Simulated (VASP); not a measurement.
# Li3As: NMR shieldings, part 3 of 5

Aim: NMR shielding tensors and field gradients of Li3As. The cell has space group P6_3/mmc. The start is a cell from a database of measured crystal structures.

VASP 6.6.1, plane waves and PAW; the level of theory is named at each step.

So far. Step 2 (Ground state): The cell has a gap of 0.811 eV on this mesh and a pressure of -2.9 GPa, which holds the misfit of the given cell and coordinates with this functional, and any error of cutoff, mesh and data sets. Spin-orbit coupling is left out, which can shift or reorder these edges. Forces of up to 0.46 eV/Å remain in these settings, with PBE data sets under LDA.

The database entry behind the starting cell is an old determination (1937), so it need not match the best structure at ambient conditions.

**3. Shielding tensors (continued)**

Level of this step: chemical shifts by linear response (GIPAW), LDA; plane waves and PAW (As, Li_sv) (VASP).

From OUTCAR (step 3):

```text
 Found     64 irreducible k-points:

   k-points           NKPTS =     64   k-points in BZ     NKDIM =     64   number of bands    NBANDS=     22

   dimension x,y,z NGX =    40 NGY =   40 NGZ =   70
   dimension x,y,z NGXF=    80 NGYF=   80 NGZF=  140

   ENCUT  =  700.0 eV  51.45 Ry    7.17 a.u.   9.46  9.46 16.85*2*pi/ulx,y,z

   NELECT =      28.0000    total number of electrons

  Total       -2.9761029     -2.9761029     -1.4358713      0.0000000      0.0000000      0.0000000
  in kB      -36.6303943    -36.6303943    -17.6729541      0.0000000      0.0000000      0.0000000
  external PRESSURE =     -30.3112476 kB  Pullay stress =       0.0000000 kB

  energy-cutoff  :      700.00
  volume of cell :      130.17
      direct lattice vectors                 reciprocal lattice vectors
     4.387000000  0.000000000  0.000000000     0.227946205  0.131604803  0.000000000
    -2.193500000  3.799253446  0.000000000     0.000000000  0.263209605  0.000000000
     0.000000000  0.000000000  7.810000000     0.000000000  0.000000000  0.128040973

 POSITION                                       TOTAL-FORCE (eV/Angst)
 -----------------------------------------------------------------------------------
     -0.00000      2.53284      1.95250         0.000000     -0.000000      0.000000
      2.19350      1.26642      5.85750         0.000000      0.000000      0.000000
      0.00000      0.00000      1.95250         0.000000      0.000000      0.000000
      0.00000      0.00000      5.85750         0.000000      0.000000      0.000000
     -0.00000      2.53284      4.66257        -0.000000     -0.000000     -0.459994
      2.19350      1.26642      0.75757        -0.000000      0.000000     -0.459994
     -0.00000      2.53284      7.05243        -0.000000     -0.000000      0.459994
      2.19350      1.26642      3.14743         0.000000     -0.000000      0.459994
 -----------------------------------------------------------------------------------
    total drift:                               -0.000000      0.000000      0.000000

 Electric field gradients after diagonalization (V/A^2)
 (convention: |V_zz| > |V_xx| > |V_yy|)
----------------------------------------------------------------------
 ion       V_xx      V_yy      V_zz     asymmetry (V_yy - V_xx)/ V_zz
----------------------------------------------------------------------
   1     -15.391   -15.390    30.781       0.000
   2     -15.391   -15.390    30.781       0.000
   3      -0.858    -0.855     1.713       0.002
   4      -0.858    -0.855     1.713       0.002
   5      -0.060    -0.057     0.117       0.026
   6      -0.060    -0.057     0.117       0.026
   7      -0.060    -0.057     0.117       0.026
   8      -0.060    -0.057     0.117       0.026
----------------------------------------------------------------------

  ORBITAL MAGNETIC SUSCEPTIBILITY, excluding core contribution
 -------------------------------------------------------------
  Approximate magnetic susceptibility, pGv (10^-6 cm^3/mole)
     1        -55.024133          0.000000          0.000000
     2          0.000000        -54.811721          0.000000
     3          0.000000         -0.000000        -63.401251
 -------------------------------------------------------------
  Approximate magnetic susceptibility, vGv (10^-6 cm^3/mole)
     1        -66.083066          0.000000          0.000000
     2          0.000000        -65.656952         -0.000000
     3          0.000000          0.000000        -74.542021

  CSA tensor (J. Mason, Solid State Nucl. Magn. Reson. 2, 285 (1993))
  for chemical shielding  (including the isotropic core contribution)

  BDIR labels direction of applied magnetic field (i.e. B0)
  For BDIR==1, B0 along x-axis, etc.
  Induced field listed along cartesian directions for each BDIR
 ------------------------------------------------------------------------------------------
                 EXCLUDING G=0 CONTRIBUTION              INCLUDING G=0 CONTRIBUTION
 ------------------------------------------------------------------------------------------
  ion  BDIR            X           Y           Z                X           Y           Z
          (   iso_shield        span        skew ) (   iso_shield        span        skew )
 ------------------------------------------------------------------------------------------
    1     1    1651.3568      0.0000      0.0000        1658.8735      0.0000      0.0000
          2       0.0000   1651.3521      0.0000           0.0000   1658.8460      0.0000
          3       0.0000      0.0000   2174.2514           0.0000      0.0000   2182.6633
          (    1825.6534    522.8993      1.0000 ) (    1833.4609    523.8172      0.9999 )

    2     1    1651.3568      0.0000      0.0000        1658.8735      0.0000      0.0000
          2       0.0000   1651.3521      0.0000           0.0000   1658.8460      0.0000
          3       0.0000      0.0000   2174.2514           0.0000      0.0000   2182.6633
          (    1825.6534    522.8993      1.0000 ) (    1833.4609    523.8172      0.9999 )

    3     1      75.2230     -0.0000     -0.0000          82.7397     -0.0000     -0.0000
          2       0.0000     75.2231      0.0000           0.0000     82.7170      0.0000
          3       0.0000      0.0000     63.6960           0.0000      0.0000     72.1079
          (      71.3807     11.5271     -1.0000 ) (      79.1882     10.6318     -0.9957 )

    4     1      75.2230     -0.0000     -0.0000          82.7397     -0.0000     -0.0000
          2       0.0000     75.2231      0.0000           0.0000     82.7170      0.0000
          3       0.0000      0.0000     63.6960           0.0000      0.0000     72.1079
          (      71.3807     11.5271     -1.0000 ) (      79.1882     10.6318     -0.9957 )

    5     1      72.6914     -0.0000      0.0000          80.2080     -0.0000      0.0000
          2      -0.0000     72.6914      0.0000          -0.0000     80.1854      0.0000
          3       0.0000      0.0001     76.8810           0.0000      0.0001     85.2929
          (      74.0880      4.1896      1.0000 ) (      81.8954      5.1076      0.9911 )

    6     1      72.6914     -0.0000     -0.0000          80.2080     -0.0000     -0.0000
          2       0.0000     72.6914     -0.0000           0.0000     80.1854     -0.0000
          3      -0.0000     -0.0001     76.8810          -0.0000     -0.0001     85.2929
          (      74.0880      4.1896      1.0000 ) (      81.8954      5.1076      0.9911 )

    7     1      72.6914     -0.0000     -0.0000          80.2080     -0.0000     -0.0000
          2       0.0000     72.6914     -0.0000           0.0000     80.1854     -0.0000
          3      -0.0000     -0.0001     76.8810          -0.0000     -0.0001     85.2929
          (      74.0880      4.1896      1.0000 ) (      81.8954      5.1076      0.9911 )

    8     1      72.6914     -0.0000      0.0000          80.2080     -0.0000      0.0000
          2      -0.0000     72.6914      0.0000          -0.0000     80.1854      0.0000
          3       0.0000      0.0001     76.8810           0.0000      0.0001     85.2929
          (      74.0880      4.1896      1.0000 ) (      81.8954      5.1076      0.9911 )
 ------------------------------------------------------------------------------------------

[... 4 parts as in an earlier step ...]

[... 2 further parts left out ...]
```

The atoms bear forces, and field gradients depend strongly on their positions.

Numbers from this step:

- free energy (TOTEN): -29.02 eV
- Fermi energy: 2.068 eV
- pressure: -3.031 GPa
- gap on the k-mesh: 0.9047 eV
- least direct gap on the k-mesh: 1.758 eV

Valence and core; the G = 0 term is that of a spherical sample. NMR shielding, by row:

| atom | isotropic shielding (ppm) | span (ppm) | skew | isotropic shielding without the G = 0 term (ppm) |
| --- | --- | --- | --- | --- |
| As1 | 1833 | 523.8 | 0.9999 | 1826 |
| As2 | 1833 | 523.8 | 0.9999 | 1826 |
| Li3 | 79.19 | 10.63 | -0.9957 | 71.38 |
| Li4 | 79.19 | 10.63 | -0.9957 | 71.38 |
| Li5 | 81.9 | 5.108 | 0.9911 | 74.09 |
| Li6 | 81.9 | 5.108 | 0.9911 | 74.09 |
| Li7 | 81.9 | 5.108 | 0.9911 | 74.09 |
| Li8 | 81.9 | 5.108 | 0.9911 | 74.09 |

Ordered as |Vzz| ≥ |Vxx| ≥ |Vyy|, the program's way. Electric field gradients, by row:

| atom | Vxx (V/Å²) | Vyy (V/Å²) | Vzz (V/Å²) | asymmetry |
| --- | --- | --- | --- | --- |
| As1 | -15.39 | -15.39 | 30.78 | 0 |
| As2 | -15.39 | -15.39 | 30.78 | 0 |
| Li3 | -0.858 | -0.855 | 1.713 | 0.002 |
| Li4 | -0.858 | -0.855 | 1.713 | 0.002 |
| Li5 | -0.06 | -0.057 | 0.117 | 0.026 |
| Li6 | -0.06 | -0.057 | 0.117 | 0.026 |
| Li7 | -0.06 | -0.057 | 0.117 | 0.026 |
| Li8 | -0.06 | -0.057 | 0.117 | 0.026 |

What the underlying runs cost (VASP, LDA, Li3As, 8 atoms), all on 8 MPI ranks of AMD EPYC 7R43 (Zen 3), shared host:

| run | k-mesh | cutoff | runs | wall time |
| --- | --- | --- | --- | --- |
| SCF | 6×6×3 | 650 eV | 1 | 14 s |
| NMR shieldings and field gradients | 11×11×6 | 700 eV | 2 | 57 to 61 min each |

(Continued in part 4 of 5.)

[Lines on the potential files, build, host, timing and source positions are cut from VASP's logs without a mark.]

[Logs are printed without paths, hosts, clocks, repeated set-up lines and the standing remarks that a program may print on its own settings, such as how far it seeks lower states.]

[Hosts, paths, dates, database ids (printed as entryN), source tags and the programs' standing remarks are cut or masked in the printed files.]
